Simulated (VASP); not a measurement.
# CeAs2Rh2 (P4/nmm) in VASP: further runs, part 2 of 2

VASP 6.6.1. The steps go on from the part before.

### 4 Relaxation of cell and atoms, PBE+D2, collinear spin, ferromagnetic start

File INCAR:

```
ALGO = Normal
EDIFF = 1E-6
EDIFFG = -0.005
ENCUT = 600
GGA = PE
IBRION = 2
ISIF = 3
ISMEAR = -1
ISPIN = 2
IVDW = 1
LASPH = T
LCHARG = F
LMAXMIX = 6
LORBIT = 11
LREAL = F
LWAVE = F
MAGMOM = 1 1 0.6 0.6 0.6 0.6 0 0 0 0
NELM = 150
NSW = 40
PREC = Accurate
SIGMA = 0.05
```

File KPOINTS:

```
k-points
0
Gamma
  5 5 3
```

File POSCAR:

```
CeAs2Rh2
1.0
    4.2956988500      0.0000000000      0.0000000000
    0.0000000000      4.2956988500      0.0000000000
    0.0000000000      0.0000000000      9.8758447800
Ce Rh As
2 4 4
Direct
    0.5000000000      0.0000000000      0.7458656500
    0.0000000000      0.5000000000      0.2541343500
    0.5000000000      0.0000000000      0.3817184900
    0.0000000000      0.5000000000      0.6182815100
    0.5000000000      0.5000000000      0.0000000000
    0.0000000000      0.0000000000      0.0000000000
    0.5000000000      0.0000000000      0.1367605500
    0.0000000000      0.5000000000      0.8632394500
    0.5000000000      0.5000000000      0.5000000000
    0.0000000000      0.0000000000      0.5000000000
```

Potentials or basis: VASP PAW PBE potentials, release 64 (Ce, Rh_pv, As).

On the command line:

```
$ cat potpaw_PBE.64/Ce/POTCAR potpaw_PBE.64/Rh_pv/POTCAR potpaw_PBE.64/As/POTCAR > POTCAR
$ mpirun -np 1 vasp_std > vasp.out
```

OUTCAR:

```text
EDIFF = 1E-6
   EDIFFG = -0.005
   ENCUT = 600
   GGA = PE
   IBRION = 2
   ISIF = 3
   ISMEAR = -1
   ISPIN = 2
   IVDW = 1
   LASPH = T
   LORBIT = 11
   LREAL = F
   NELM = 150
   NSW = 40
   PREC = Accurate
  IVDW =   1

 ion  position               nearest neighbor table
   1  0.500  0.000  0.746-
   2  0.000  0.500  0.254-
   3  0.500  0.000  0.382-   7 2.42   9 2.44  10 2.44   9 2.44  10 2.44
   4  0.000  0.500  0.618-   8 2.42   9 2.44  10 2.44  10 2.44   9 2.44
   5  0.500  0.500  0.000-   7 2.54   8 2.54   7 2.54   8 2.54   6 3.04   6 3.04   6 3.04   6 3.04

[... 1292 lines left out ...]
 k-point     1 :       0.0000    0.0000    0.0000
  band No.  band energies     occupation
      1     -37.4393      1.00000
      2     -37.4393      1.00000
      3     -37.4328      1.00000
      4     -37.4328      1.00000
      5     -37.4005      1.00000
      6     -37.3919      1.00000
[... 836 lines left out ...]
  FREE ENERGIE OF THE ION-ELECTRON SYSTEM (eV)
  ---------------------------------------------------
  free  energy   TOTEN  =       -77.4657691895 eV

  energy  without entropy=      -77.3678721853  energy(sigma->0) =      -77.41682069

 reached required accuracy - stopping structural energy minimisation

 total charge

# of ion       s       p       d       f       tot
--------------------------------------------------
    1        2.019   5.709   0.806   1.039   9.573
    2        2.019   5.709   0.806   1.039   9.573
    3        0.403   6.332   7.317   0.000  14.053
    4        0.403   6.332   7.317   0.000  14.053
    5        0.324   6.252   7.240   0.000  13.816
    6        0.324   6.252   7.240   0.000  13.816
    7        1.187   1.482   0.101   0.000   2.771
    8        1.187   1.482   0.101   0.000   2.771
    9        1.211   1.526   0.105   0.000   2.841
   10        1.211   1.526   0.105   0.000   2.841
--------------------------------------------------
tot         10.289  42.602  31.139   2.077  86.107

 magnetization (x)

# of ion       s       p       d       f       tot
--------------------------------------------------
    1       -0.001  -0.001  -0.001   0.247   0.243
    2       -0.001  -0.001  -0.001   0.247   0.243
    3       -0.000  -0.001  -0.014   0.000  -0.015
    4       -0.000  -0.001  -0.014   0.000  -0.015
    5       -0.002  -0.001  -0.122   0.000  -0.125
    6       -0.002  -0.001  -0.122   0.000  -0.125
    7       -0.001  -0.009   0.000   0.000  -0.009
    8       -0.001  -0.009   0.000   0.000  -0.009
    9       -0.002  -0.003  -0.000   0.000  -0.005
   10       -0.002  -0.003  -0.000   0.000  -0.005
--------------------------------------------------
tot         -0.013  -0.029  -0.275   0.494   0.178
```

OSZICAR:

```text
N       E                     dE             d eps       ncg     rms          rms(c)
DAV:   1     0.138171694559E+04    0.13817E+04   -0.54074E+04  3192   0.213E+03
[... 241 lines left out ...]
  20 F= -.77465761E+02 E0= -.77416876E+02  d E =-.277896E-04  mag=     0.1812
       N       E                     dE             d eps       ncg     rms          rms(c)
DAV:   1    -0.687713785821E+02   -0.18668E-03   -0.34586E-03  4208   0.465E-01    0.193E-02
DAV:   2    -0.687714139702E+02   -0.35388E-04   -0.38625E-04  3904   0.100E-01    0.367E-02
DAV:   3    -0.687714131479E+02    0.82225E-06   -0.88959E-05  5040   0.324E-02    0.320E-02
DAV:   4    -0.687714076123E+02    0.55356E-05   -0.32560E-05  4088   0.188E-02    0.784E-03
DAV:   5    -0.687714074356E+02    0.17674E-06   -0.93180E-06  3576   0.133E-02
  21 F= -.77465769E+02 E0= -.77416821E+02  d E =-.778141E-05  mag=     0.1824
```

CONTCAR:

```text
CeAs2Rh2
   1.00000000000000
     4.3061458697154338    0.0000000000000000    0.0000000000000000
     0.0000000000000000    4.3061458697154338    0.0000000000000000
     0.0000000000000000   -0.0000000000000000    9.7938101409673841
  Ce              Rh              As
     2     4     4
Direct
     0.5000000000000000    0.0000000000000000    0.7444515144456193
     0.0000000000000000    0.5000000000000000    0.2555484855543806
     0.5000000000000000    0.0000000000000000    0.3848565251871226
     0.0000000000000000    0.5000000000000000    0.6151434748128775
     0.5000000000000000    0.5000000000000000    0.0000000000000000
     0.0000000000000000    0.0000000000000000    0.0000000000000000
     0.5000000000000000    0.0000000000000000    0.1353817474043960
     0.0000000000000000    0.5000000000000000    0.8646182525956039
     0.5000000000000000    0.5000000000000000    0.5000000000000000
     0.0000000000000000    0.0000000000000000    0.5000000000000000

  0.00000000E+00  0.00000000E+00  0.00000000E+00
  0.00000000E+00  0.00000000E+00  0.00000000E+00
  0.00000000E+00  0.00000000E+00  0.00000000E+00
  0.00000000E+00  0.00000000E+00  0.00000000E+00
  0.00000000E+00  0.00000000E+00  0.00000000E+00
  0.00000000E+00  0.00000000E+00  0.00000000E+00
  0.00000000E+00  0.00000000E+00  0.00000000E+00
  0.00000000E+00  0.00000000E+00  0.00000000E+00
  0.00000000E+00  0.00000000E+00  0.00000000E+00
  0.00000000E+00  0.00000000E+00  0.00000000E+00
```

Run time: 62 min. Hardware: 1 thread of Intel Xeon 6975P-C (Granite Rapids), shared host; peak memory 0.59 GiB.

What came out:

- Free energy: -77.4658 eV
- Relaxed volume: 18.16 Å³/atom
- Relaxed cell: a = 4.306 Å, b = 4.306 Å, c = 9.794 Å, α = 90.00°, β = 90.00°, γ = 90.00°
- Space group after relaxing (to 0.05 Å): P4/nmm (No. 129)
- Energy gained by relaxing: 1.9 meV/atom
- Ionic steps: 21
- Pressure after relaxing: 0.0 GPa
- Largest force after relaxing: 0.004 eV/Å
- Band gap on the k mesh: none (metal or under the smearing width)
- Net moment: 0.18 μB per cell
- Site moments: Ce +0.24; Rh -0.01, -0.12; As -0.01 μB
- Valence electrons inside the program's atomic spheres: Ce 9.57; Rh 14.05, 13.82; As 2.77, 2.84
- Dispersion energy per atom: -0.869 eV

Forces in eV/Å, atoms in the order of the input:
```
Ce   0.000  0.000 -0.002
Ce   0.000  0.000  0.002
Rh   0.000  0.000 -0.004
Rh   0.000  0.000  0.004
Rh   0.000  0.000  0.000
Rh   0.000  0.000  0.000
As   0.000  0.000 -0.001
As   0.000  0.000  0.001
As   0.000  0.000  0.000
As   0.000  0.000  0.000
```

Step by step:
| step | energy change (eV) | largest force (eV/Å) | pressure (GPa) | volume (Å³) |
| --- | --- | --- | --- | --- |
| 1 | 0.0000 | 0.4038 | -0.89 | 182.24 |
| 2 | -0.0084 | 0.0807 | 1.25 | 179.59 |
| 3 | -0.0120 | 0.1617 | 0.45 | 180.51 |
| 4 | -0.0163 | 0.0454 | 0.00 | 181.25 |
| 5 | -0.0166 | 0.0565 | -0.11 | 181.47 |
| 6 | -0.0183 | 0.0122 | -0.01 | 181.41 |
| 7 | -0.0185 | 0.0146 | 0.04 | 181.38 |
| 8 | -0.0185 | 0.0164 | 0.04 | 181.38 |
| 9 | -0.0187 | 0.0224 | 0.10 | 181.38 |
| 10 | -0.0188 | 0.0331 | -0.10 | 181.68 |
| 11 | -0.0188 | 0.0328 | -0.05 | 181.62 |
| 12 | -0.0189 | 0.0104 | -0.04 | 181.67 |
| 13 | -0.0189 | 0.0087 | -0.06 | 181.68 |
| 14 | -0.0189 | 0.0073 | 0.08 | 181.50 |
| 15 | -0.0189 | 0.0076 | 0.03 | 181.58 |
| 16 | -0.0189 | 0.0079 | 0.02 | 181.60 |
| 17 | -0.0189 | 0.0082 | 0.00 | 181.62 |
| 18 | -0.0189 | 0.0077 | -0.01 | 181.61 |
| 19 | -0.0189 | 0.0075 | 0.00 | 181.61 |
| 20 | -0.0189 | 0.0073 | 0.01 | 181.61 |
| 21 | -0.0189 | 0.0042 | 0.01 | 181.61 |

Final structure:
```
CELL_PARAMETERS angstrom
4.30615 0.00000 0.00000
0.00000 4.30615 0.00000
0.00000 0.00000 9.79381
ATOMIC_POSITIONS crystal
Ce 0.50000 0.00000 0.74445
Ce 0.00000 0.50000 0.25555
Rh 0.50000 0.00000 0.38486
Rh 0.00000 0.50000 0.61514
Rh 0.50000 0.50000 0.00000
Rh 0.00000 0.00000 0.00000
As 0.50000 0.00000 0.13538
As 0.00000 0.50000 0.86462
As 0.50000 0.50000 0.50000
As 0.00000 0.00000 0.50000
```

Caveat: the magnetic or orbital state may not be the lowest; atom-pairwise D2, TS and ULG terms overbind metals; spin-orbit coupling is left out, which moves the levels of the heavy elements; without U or exact exchange the f levels are misplaced, which can shift volumes; pairwise dispersion overbinds metals, which lowers pressure and volume.

### 5 The runs side by side

```tsv
task	level	cell	k mesh	cutoff (eV)	gap on the mesh (eV)	pressure (GPa)	moment (μB)	relaxed volume (Å³/atom)
single point	PBE	as given	6 × 6 × 3	520	none	0.8	0.51	-
relaxation of cell and atoms	PBE	relaxed	5 × 5 × 3	600	none	0.0	0.34	18.32
relaxation of cell and atoms	PBE+D2	relaxed	5 × 5 × 3	600	none	0.0	0.18	18.16
```

Alike in all rows: potentials or basis VASP PAW PBE potentials, release 64 (Ce, Rh_pv, As); spin collinear, ferromagnetic start; smearing fermi-dirac 0.05 eV.

Caveats: the magnetic or orbital state may not be the lowest; spin-orbit coupling is left out, which moves the levels of the heavy elements; without U or exact exchange the f levels are misplaced, which can shift volumes; atom-pairwise D2, TS and ULG terms overbind metals (some runs); pairwise dispersion overbinds metals, which lowers pressure and volume (some runs).

Total energies depend on the potentials used, so only differences within one code and one set of settings carry meaning.
